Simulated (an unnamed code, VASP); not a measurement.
**SnS in two plane-wave programs**

Aim: how closely do two programs agree when they are given the same cell, functional and k mesh? The structure shown is the start of the unnamed-code relaxation below; VASP solves that cell, so the two are compared at the walk's first step.

Method: plane waves, with VASP 6.6.1 beside it; PBEsol with D3(BJ), in the unnamed code.

### Step 1. Starting point

It takes space group Pnma (No. 62, orthorhombic). The conventional cell has a = 10.635 Å, b = 3.880 Å, c = 3.952 Å, α = 90.00°, β = 90.00°, γ = 90.00°. Nearest to S lie 6 Sn at 2.56 to 3.21 Å. Nearest to Sn lie 6 S at 2.56 to 3.21 Å and 2 Sn at 3.19 Å. Farther neighbours and most contacts between anions are not listed.

### Step 2. The unnamed code: relaxation, PBEsol with D3(BJ)

The unnamed code runs on its PAW soft_1 files.

The two programs are compared at the cell with which this relaxation starts, whose forces are those of its first step.

Input file input.yaml:

```yaml
crystal:
  lattice:
    - [10.6351320289, 0.0, 0.0]
    - [0.0, 3.8799626253, 0.0]
    - [0.0, 0.0, 3.952067957]
  atoms:
    - { symbol: S, position: [0.8572019001, 0.25, 0.4807876918] }
    - { symbol: S, position: [0.6427980999, 0.75, 0.9807876918] }
    - { symbol: S, position: [0.3572019001, 0.25, 0.0192123082] }
    - { symbol: S, position: [0.1427980999, 0.75, 0.5192123082] }
    - { symbol: Sn, position: [0.1167937311, 0.25, 0.0646027008] }
    - { symbol: Sn, position: [0.3832062689, 0.75, 0.5646027008] }
    - { symbol: Sn, position: [0.6167937311, 0.25, 0.4353972992] }
    - { symbol: Sn, position: [0.8832062689, 0.75, 0.9353972992] }
kpoints:
  mp_grid: { grid: [4, 8, 8] }
hamiltonian:
  xc: pbesol
  dispersion: d3bj
  pseudopotentials: { kind: paw, paw: { folder: soft_1 }, xc_functional: pbe }
scf:
  occupations: { method: gaussian, width: 0.02 }
output:
  forces: true
  stress: true
  eigenvalues: true
relax:
  adjacent_minimum: "off"
  f_tol: 0.001
  max_steps: 60
  cell: { stress_tol: 0.01, fix: [volume] }
```

The run is started by

```bash
$ dft run input.yaml --threads 4 --pin off --max-ram 16384MiB --backend cpu --events-out ev --progress --plain --runs-dir out
```

Numbers of over 12 decimals in the logs are rounded to 6 here.

Log:

```text
Engine: dft, x86_64-unknown-linux-gnu
Pseudopotentials: kind: paw
Pseudopotential: S, paw, valence charge 6, recommended cutoff 420 eV (normal), soft_1/S.paw
Pseudopotential: Sn, paw, valence charge 14, recommended cutoff 420 eV (normal), soft_1/Sn.paw
Functional definition: PBEsol
  exchange = pbesol_x
  correlation = pbesol_c
Crystal: 8 atoms, lattice volume = 163.078 Å³
Basis set: ecut = 420 eV, 3195 PW (Γ), exchange–correlation on 144×54×54 points (8 copies of the dense FFT grid, shifted against one another)
Bands: 48, of which v1, the nominal top of the filled ones, is band 40 counted from 1 (39 counted from 0)
Symmetry: 8 space group operations
Space group: Pnma (ITA 62), of the structure as read, at distance tolerance 5.5e-5 Å
k-points: 75 of 256
Non-local potential: S, projectors of the file, l = 0: 2, l = 1: 2, l = 2: 1
Non-local potential: Sn, projectors of the file, l = 0: 2, l = 1: 2, l = 2: 2, l = 3: 1
PAW form: soft (Blöchl's): semilocal exchange-correlation on the pseudo side does not see the compensation charge
PAW frozen core: S, regenerated for the run's functional, and the local potential with it (the file was generated under x = pbe(κ = 0.804, μ = 0.219515), c = pbe(β = 0.066725))
PAW frozen core: Sn, regenerated for the run's functional, and the local potential with it (the file was generated under x = pbe(κ = 0.804, μ = 0.219515), c = pbe(β = 0.066725))
PAW one-centre angular grid: S, 110 points (default); XC on 64 Gauss nodes
PAW one-centre angular grid: Sn, 590 points (default); XC on 64 Gauss nodes
Initial density: superposition of atomic densities (chi_scale 0.1, normalization cell, long waves kept (reshape's long-wave potential 0.01 eV rms))
Initial wavefunctions: pseudopotential atomic-orbital guess
Functional: x = pbesol(κ = 0.804, μ = 0.123457), c = pbesol(β = 0.046)
SCF iter   1: F=—  HF=-27345.504609 eV  |F-HF|=—  |Δ(HF+E_count)|=         —  Δρ=2.24e-2  dr2=9.91e-1  ethr=3.10e-3  ⟨swp⟩=8.1  Hψ=15529  notcnv=0
preconditioner: auto → Resta (q_TF=auto, 2.423 Å⁻¹)  ε∞=3.4  [insulator: Δε(μ)=0.063 eV  Ē_g=16.681 eV  σ=0.020 eV  W_gap=0.53  n_scr=48 (ndim 8)  ℏωp=26.0 eV  f_vac=0.000  D(μ)=0.51/eV (n_scr^D=2)  ε∞_Penn≈3.4]
SCF iter   2: F=—  HF=-27345.296102 eV  |F-HF|=—  |Δ(HF+E_count)|=   2.09e-1  Δρ=1.16e-2  dr2=2.06e-1  ethr=1.24e-3  ⟨swp⟩=3.5  Hψ=7664  notcnv=0  defer=221
SCF iter   3: F=—  HF=-27345.262323 eV  |F-HF|=—  |Δ(HF+E_count)|=   3.38e-2  Δρ=2.76e-3  dr2=1.09e-2  ethr=2.57e-4  ⟨swp⟩=3.2  Hψ=6509  notcnv=0  defer=221
SCF iter   4: F=—  HF=-27345.262139 eV  |F-HF|=—  |Δ(HF+E_count)|=   1.83e-4  Δρ=4.72e-4  dr2=3.66e-4  ethr=1.37e-5  ⟨swp⟩=3.0  Hψ=6764  notcnv=0  defer=221
SCF iter   5: F=—  HF=-27345.262193 eV  |F-HF|=—  |Δ(HF+E_count)|=   5.41e-5  Δρ=1.62e-4  dr2=4.46e-5  ethr=4.57e-7  ⟨swp⟩=2.0  Hψ=6378  notcnv=0  defer=221
SCF iter   6: F=—  HF=-27345.262207 eV  |F-HF|=—  |Δ(HF+E_count)|=   1.38e-5  Δρ=4.62e-5  dr2=3.39e-6  ethr=5.58e-8  ⟨swp⟩=3.0  Hψ=6593  notcnv=0  defer=221
SCF iter   7: F=-27345.262208 eV  HF=-27345.262208 eV  |F-HF|=1.59e-8  |Δ(HF+E_count)|=   6.63e-7  Δρ=6.24e-6  dr2=6.45e-8  ethr=1.25e-10  ⟨swp⟩=11.9  Hψ=19833  notcnv=0
SCF 1 converged in 7 iterations: F = -27345.262208 eV  dr2 = 6.45e-8
  greatest PAW one-centre occupation: 0.993 electrons in one spin orbital (limit 2), on the Sn atom at site 7 (counted from 0), in its partial waves of l = 2
relax step   1: F+E_penalty+E_count = -27345.26220789 eV  Δ(F+E_penalty+E_count) = +0.000e0 eV  max|allowed force component| = 1.021e-1 eV/Å  Δτ_max = 0.0000 Å  P = +5.459 GPa  Ω = 163.078 Å³  fix = [volume]  reactions: volume +5.459 GPa  (7 SCF iters, dr2 threshold 1.00e-7 eV, accepted)
[...]
relax step   7: F+E_penalty+E_count = -27345.26752554 eV  Δ(F+E_penalty+E_count) = -6.864e-5 eV  max|allowed force component| = 1.437e-3 eV/Å  Δτ_max = 0.0021 Å  P = +5.006 GPa  Ω = 163.078 Å³  energy of the carried Pulay correction = +1.391e-17 eV  fix = [volume]  reactions: volume +5.006 GPa  (5 SCF iters, dr2 threshold 8.11e-9 eV, accepted)
[...]
relax step   8: F+E_penalty+E_count = -27345.26752860 eV  Δ(F+E_penalty+E_count) = -3.061e-6 eV  max|allowed force component| = 3.882e-5 eV/Å  Δτ_max = 0.0005 Å  P = +5.006 GPa  Ω = 163.078 Å³  energy of the carried Pulay correction = +1.391e-17 eV  fix = [volume]  reactions: volume +5.006 GPa  (5 SCF iters, dr2 threshold 1.29e-10 eV, accepted)
[...]
relax step   9: F+E_penalty+E_count = -27345.26753008 eV  Δ(F+E_penalty+E_count) = -1.474e-6 eV  max|allowed force component| = 3.982e-5 eV/Å  Δτ_max = 0.0000 Å  P = +5.005 GPa  Ω = 163.078 Å³  fix = [volume]  reactions: volume +5.005 GPa  stress off target by 5.38e-4 GPa on what of the cell is left free  SCF on the basis re-selected at this cell (its energy is not comparable with the rows above)  (7 SCF iters)
basis re-selected at this cell: Δ(F+E_penalty+E_count) = -1.474e-6 eV, ΔP = -0.000 GPa vs the last step (what re-selecting the basis moved, of the pressure what is left beyond the Pulay correction that the steps carried, after the strain that the cell walked since its last selection, with what the two solves' SCF thresholds leave and, on support functions, any second-order correction that the steps lacked; it is no m [...]
SCF converged after 7 iterations
Free energy (F): -27345.267530 eV
Harris-Foulkes:  -27345.267530 eV  (|F-HF|=1.09e-11)
Internal energy: -27345.267442 eV  (E = F + TS)
E sigma→0 (E₀):  -27345.267486 eV
Entropy (-TS):   -0.000088 eV (-0.011 meV/atom)
Fermi energy:    11.168113 eV
--- Per-component energies (eV) ---
  E_band       = -227.208225
  E_kinetic    = 1102.152597
  E_local      = -4351.277017  (includes V_loc(G=0)·N_el)
  E_nonlocal   = 729.472366
  E_hartree    = 2139.809568
  E_xc         = -857.899747
  E_vxc        = -660.702567  (∫ρ·V_xc dr)
  E_paw        = -19549.050323  (= ΣΔE_a)
  E_vpaw       = -1326.473936  (= ΣTr[D̂ρ^β])
  E_aug_tail   = 0.001158  (compensation charges beyond the density's cutoff)
  E_ewald      = -6556.942883
  E_disp       = -2.920317  (pairwise vdW)
  E_core_change = 1.387156  (= ΣΔE_core)
  E_smearing   = -0.000088  (= −TS)
  E_closure    = -0.000000  (closes the sum)
  Σ components = -27345.267530   (vs F -27345.267530, Δ=0.00e0)
--- Forces (eV/Å), atoms counted from 1 ---
  atom   1  S     -0.00002374     0.00000000    -0.00002503
  atom   2  S      0.00002374     0.00000000    -0.00002503
  atom   3  S     -0.00002374     0.00000000     0.00002503
  atom   4  S      0.00002374     0.00000000     0.00002503
  atom   5  Sn     0.00003442     0.00000000    -0.00003982
  atom   6  Sn    -0.00003442     0.00000000    -0.00003982
  atom   7  Sn     0.00003442     0.00000000     0.00003982
  atom   8  Sn    -0.00003442     0.00000000     0.00003982
  max |Σ_I F_I| component: 0.00e0 eV/Å
--- Stress (GPa, compression-positive) ---
        5.005940       0.000000       0.000000
        0.000000       5.004869       0.000000
        0.000000       0.000000       5.005397
  P = ⅓ Tr σ = 5.0054 GPa (50.054 kbar)
--- Band table (eV; the first three rows and the last of 75) ---
  k-point 0: bands = [... 36 lower, 8.4688, 9.3088, 9.8631, 9.9293, 11.0502, 13.8645, 14.0505, 14.5687, ... 4 higher]
  k-point 1: bands = [... 36 lower, 8.5498, 9.7579, 9.7659, 9.9460, 11.1059, 13.6132, 14.0020, 14.2188, ... 4 higher]
  k-point 2: bands = [... 36 lower, 9.3329, 9.9184, 9.9210, 10.5451, 11.5996, 12.3121, 12.8117, 13.5549, ... 4 higher]
  k-point 74: bands = [... 36 lower, 8.7342, 8.7342, 8.7342, 8.7342, 13.1381, 13.1381, 13.1381, 13.1381, ... 4 higher]
--- Relaxed structure (8 steps of the walk, 7 accepted, 1 SCFs on fresh bases) ---
  F+E_penalty+E_count = -27345.26753008 eV   max|allowed force component| = 3.982e-5 eV/Å   (the final SCF, on the basis selected at the relaxed cell)
  cell:  # Å, volume = 163.0778 Å³
    - [10.664565, 0.0, 0.0]
    - [0.0, 3.882813, 0.0]
    - [0.0, 0.0, 3.938267]
  atoms:
    - { symbol: S, position: [0.857748, 0.250000, 0.485061] }
    - { symbol: S, position: [0.642252, 0.750000, 0.985061] }
    - { symbol: S, position: [0.357748, 0.250000, 0.014939] }
    - { symbol: S, position: [0.142252, 0.750000, 0.514939] }
    - { symbol: Sn, position: [0.116940, 0.250000, 0.047469] }
    - { symbol: Sn, position: [0.383060, 0.750000, 0.547469] }
    - { symbol: Sn, position: [0.616940, 0.250000, 0.452531] }
    - { symbol: Sn, position: [0.883060, 0.750000, 0.952531] }
```

Run time: 24 s. Hardware: 4 threads of AMD EPYC 9R45 (Zen 5), shared host; peak memory 0.84 GiB.

### Step 3. VASP: single point, PBEsol with D3(BJ), start cell

The same cell, functional, mesh and smearing now go to VASP, with its own data sets.

Lines of VASP's logs that name or quote its potential files are left out.

Input file INCAR:

```
SYSTEM = SnS
PREC = Accurate
ENCUT = 400
EDIFF = 1E-06
NELM = 120
ISMEAR = 0
SIGMA = 0.02
LREAL = .FALSE.
ALGO = Normal
GGA = PS
IVDW = 12
NBANDS = 49
LORBIT = 11
LWAVE = .FALSE.
LCHARG = .FALSE.
ISIF = 2
LASPH = .TRUE.
GGA_COMPAT = .FALSE.
KPAR = 2
```

Input file POSCAR:

```
SnS
1.0
   10.6351320000      0.0000000000      0.0000000000
    0.0000000000      3.8799630000      0.0000000000
    0.0000000000      0.0000000000      3.9520680000
S Sn
4 4
Direct
    0.8572018664      0.2500000644      0.4807877800
    0.6427981336      0.7499999356      0.9807877800
    0.3572018664      0.2500000644      0.0192122200
    0.1427981336      0.7499999356      0.5192122200
    0.1167937549      0.2500000644      0.0646026334
    0.3832062451      0.7499999356      0.5646026334
    0.6167937549      0.2500000644      0.4353973666
    0.8832062451      0.7499999356      0.9353973666
```

Input file KPOINTS:

```
Automatic mesh
0
Gamma
4 8 8
0 0 0
```

The projector-augmented-wave data sets are S and Sn_d (PBE family, release 64).

The run is started by

```bash
$ mpirun -np 2 vasp_std
```

Log:

```text
[banner, memory and clock lines left out]
running    2 mpi-ranks, on    1 nodes
 distrk:  each k-point on    1 cores,    2 groups
 distr:  one band on    1 cores,    1 groups

 POSCAR found type information on POSCAR S Sn
 POSCAR found :  2 types and       8 ions
|                                                                             |
|               ----> ADVICE to this user running VASP <----                  |
|                                                                             |
|     You enforced a specific xc type in the INCAR file but a different       |
|     [... a line on the potential file left out ...]
|     I HOPE YOU KNOW WHAT YOU ARE DOING!                                     |
|                                                                             |

 LDA part: xc-table for (Slater+PW92), standard interpolation
 POSCAR, INCAR and KPOINTS ok, starting setup
 FFT: planning ... GRIDC
 FFT: planning ... GRID_SOFT
 FFT: planning ... GRID
 WAVECAR not read
 entering main loop
       N       E                     dE             d eps       ncg     rms          rms(c)
DAV:   1     0.837606744750E+03    0.83761E+03   -0.31905E+04  7811   0.200E+03
DAV:   2     0.108304521564E+03   -0.72930E+03   -0.70617E+03  7374   0.572E+02
DAV:   3    -0.290359135683E+02   -0.13734E+03   -0.13111E+03  8694   0.202E+02
DAV:   4    -0.384131379408E+02   -0.93772E+01   -0.91925E+01  8813   0.539E+01
DAV:   5    -0.387752091727E+02   -0.36207E+00   -0.36089E+00  8926   0.106E+01    0.143E+01
DAV:   6    -0.379010795446E+02    0.87413E+00   -0.17220E+00 10350   0.779E+00    0.915E+00
DAV:   7    -0.378818718789E+02    0.19208E-01   -0.90261E-01 10523   0.416E+00    0.149E+00
DAV:   8    -0.378547363019E+02    0.27136E-01   -0.17661E-01 10085   0.268E+00    0.563E-01
DAV:   9    -0.378554018960E+02   -0.66559E-03   -0.14725E-02  8724   0.661E-01    0.157E-01
DAV:  10    -0.378554077556E+02   -0.58596E-05   -0.92540E-04 10189   0.183E-01    0.601E-02
DAV:  11    -0.378554287910E+02   -0.21035E-04   -0.14610E-04 10035   0.649E-02    0.275E-02
DAV:  12    -0.378554275082E+02    0.12828E-05   -0.36943E-05 10039   0.350E-02    0.615E-03
DAV:  13    -0.378554272521E+02    0.25613E-06   -0.37947E-06  7200   0.124E-02
   1 F= -.40774668E+02 E0= -.40774608E+02  d E =-.119252E-03
```

Hardware: 2 MPI ranks of Intel Xeon Platinum 8375C at 2.90GHz (Ice Lake), shared host.

From OUTCAR (step 3):

```text
ion  position               nearest neighbor table
   1  0.857  0.250  0.481-   7 2.56   8 2.66   8 2.66   8 2.91   8 2.91   5 3.21
   2  0.643  0.750  0.981-   8 2.56   7 2.66   7 2.66   7 2.91   7 2.91   6 3.21
   3  0.357  0.250  0.019-   5 2.56   6 2.66   6 2.66   6 2.91   6 2.91   7 3.21
   4  0.143  0.750  0.519-   6 2.56   5 2.66   5 2.66   5 2.91   5 2.91   8 3.21
   5  0.117  0.250  0.065-   3 2.56   4 2.66   4 2.66   4 2.91   4 2.91   8 3.19   8 3.19   1 3.21

  LATTYP: Found a simple orthorhombic cell.
 ALAT       =     3.8799630000
 B/A-ratio  =     1.0185839401
 C/A-ratio  =     2.7410395408

 Subroutine GETGRP returns: Found  8 space group operations
 (whereof  2 operations were pure point group operations)

The static configuration has the point symmetry S_2 .
 The point group associated with its full space group is D_2h.

 Found     75 irreducible k-points:

   k-points           NKPTS =     75   k-points in BZ     NKDIM =     75   number of bands    NBANDS=     49

   dimension x,y,z NGX =    70 NGY =   28 NGZ =   28
   dimension x,y,z NGXF=   140 NGYF=   56 NGZF=   56

   ENCUT  =  400.0 eV  29.40 Ry    5.42 a.u.  17.34  6.33  6.44*2*pi/ulx,y,z

   NELECT =      80.0000    total number of electrons

 k-points in reciprocal lattice and weights: Automatic mesh
   0.00000000  0.00000000  0.00000000       0.004
   0.25000000  0.00000000  0.00000000       0.008
   0.50000000  0.00000000  0.00000000       0.004
   0.00000000  0.12500000  0.00000000       0.008
   0.25000000  0.12500000  0.00000000       0.016
   0.50000000  0.12500000  0.00000000       0.008
   0.00000000  0.25000000  0.00000000       0.008
   0.25000000  0.25000000  0.00000000       0.016
   0.50000000  0.25000000  0.00000000       0.008
[...]
0.25000000  0.50000000  0.50000000       0.008
   0.50000000  0.50000000  0.50000000       0.004

 average (electrostatic) potential at core
       1 -83.4270       2 -83.4270       3 -83.4270       4 -83.4270       5 -98.3727
       6 -98.3727       7 -98.3727       8 -98.3727

 E-fermi :   8.6907

 k-point     1 :       0.0000    0.0000    0.0000
  band No.  band energies     occupation
    ...
     37       5.9697      2.00000
     38       6.9155      2.00000
     39       7.3860      2.00000
     40       7.4389      2.00000
     41       8.6368      1.99986
     42      11.3149      0.00000
     43      11.4714      0.00000
     44      11.9661      0.00000
     45      12.1216      0.00000
     46      12.1761      0.00000
    ...

 k-point     2 :       0.2500    0.0000    0.0000
  band No.  band energies     occupation
    ...
     36       5.7120      2.00000
     37       5.8768      2.00000
     38       5.9945      2.00000
     39       7.4099      2.00000
     40       7.4471      2.00000
     41       9.7191      0.00000
     42      11.1092      0.00000
     43      11.2031      0.00000
     44      12.1100      0.00000
     45      12.2727      0.00000
    ...

 k-point     3 :       0.5000    0.0000    0.0000
  band No.  band energies     occupation
    ...
     36       5.4587      2.00000
     37       5.6280      2.00000
     38       5.6280      2.00000
     39       7.4434      2.00000
     40       7.4434      2.00000
     41      10.9707      0.00000
     42      10.9707      0.00000
     43      11.3413      0.00000
     44      11.3413      0.00000
     45      12.5571      0.00000
    ...

 Edisp (eV)   -2.91924

  Total       5.69479     5.44875     5.56351     0.00000     0.00000     0.00000
  in kB      55.94911    53.53188    54.65941     0.00000     0.00000     0.00000
  external pressure =       54.71 kB  Pullay stress =        0.00 kB

  energy-cutoff  :      400.00
  volume of cell :      163.08
      direct lattice vectors                 reciprocal lattice vectors
    10.635132000  0.000000000  0.000000000     0.094027982  0.000000000  0.000000000
     0.000000000  3.879963000  0.000000000     0.000000000  0.257734417  0.000000000
     0.000000000  0.000000000  3.952068000     0.000000000  0.000000000  0.253032083

 POSITION                                       TOTAL-FORCE (eV/Angst)
 -----------------------------------------------------------------------------------
      9.11645      0.96999      1.90011         0.076831      0.000000     -0.040362
      6.83624      2.90997      3.87614        -0.076831     -0.000000     -0.040362
      3.79889      0.96999      0.07593         0.076831      0.000000      0.040362
      1.51868      2.90997      2.05196        -0.076831     -0.000000      0.040362
      1.24212      0.96999      0.25531        -0.109117      0.000000     -0.050695
      4.07545      2.90997      2.23135         0.109117     -0.000000     -0.050695
      6.55968      0.96999      1.72072        -0.109117      0.000000      0.050695
      9.39301      2.90997      3.69675         0.109117     -0.000000      0.050695
 -----------------------------------------------------------------------------------
    total drift:                                0.000436     -0.000988      0.000000

  FREE ENERGIE OF THE ION-ELECTRON SYSTEM (eV)
  ---------------------------------------------------
  free  energy   TOTEN  =       -40.7746679474 eV

  energy  without entropy=      -40.7745486950  energy(sigma->0) =      -40.77460832

 total charge
# of ion       s       p       d       tot
------------------------------------------
    1        1.353   2.344   0.000   3.696
    2        1.353   2.344   0.000   3.696
    3        1.353   2.344   0.000   3.696
    4        1.353   2.344   0.000   3.696
    5        1.330   0.824  10.045  12.199
    6        1.330   0.824  10.045  12.199
    7        1.330   0.824  10.045  12.199
    8        1.330   0.824  10.045  12.199
--------------------------------------------------
tot         10.730  12.669  40.181  63.580

[... 3 further parts left out ...]
```

The run ends at a pressure of 5.47 GPa, with forces up to 0.12 eV/Å.

### Step 4. Differences

Known differences besides the potentials themselves: the cutoff is 420 eV in the unnamed code and 400 eV in VASP; the unnamed code makes its cores anew for this functional, VASP keeps those of its PBE data sets. Total energies have different zeros and are not compared.

Forces (eV/Å; atoms numbered as in POSCAR):

| atom | unnamed code x, y, z | VASP x, y, z |
| --- | --- | --- |
| S1 | 0.074, 0.000, -0.038 | 0.077, 0.000, -0.040 |
| S2 | -0.074, 0.000, -0.038 | -0.077, 0.000, -0.040 |
| S3 | 0.074, 0.000, 0.038 | 0.077, 0.000, 0.040 |
| S4 | -0.074, 0.000, 0.038 | -0.077, 0.000, 0.040 |
| Sn5 | -0.102, 0.000, -0.047 | -0.109, 0.000, -0.051 |
| Sn6 | 0.102, 0.000, -0.047 | 0.109, 0.000, -0.051 |
| Sn7 | -0.102, 0.000, 0.047 | -0.109, 0.000, 0.051 |
| Sn8 | 0.102, 0.000, 0.047 | 0.109, 0.000, 0.051 |

The forces differ by 3.7 meV/Å r.m.s., which is 6.2 % of the r.m.s. force of 0.061 eV/Å (both taken over all components).

### Step 5. Outcome

```yaml
r_m_s_force_difference_single_point_pbesol_with_d3_bj_start_cell: 3.7 meV/Å
```

What this shows: The r.m.s. force difference is 3.7 meV/Å (single point, PBEsol with D3(BJ), start cell), within the 12 meV/Å picked in this series as the mark of a large difference. Such differences can come from data sets, numerical settings and the points named under the comparisons, not from the functional's error against experiment.

[Lines on the potential files, build, host, timing and source positions are cut from VASP's logs without a mark.]

[Logs are printed without paths, hosts, clocks, repeated set-up lines and the standing remarks that a program may print on its own settings, such as how far it seeks lower states.]

[Hosts, paths, dates, database ids (printed as entryN), source tags and the programs' standing remarks are cut or masked in the printed files.]

[VASP runs that did not converge can be left out without a line of their own.]
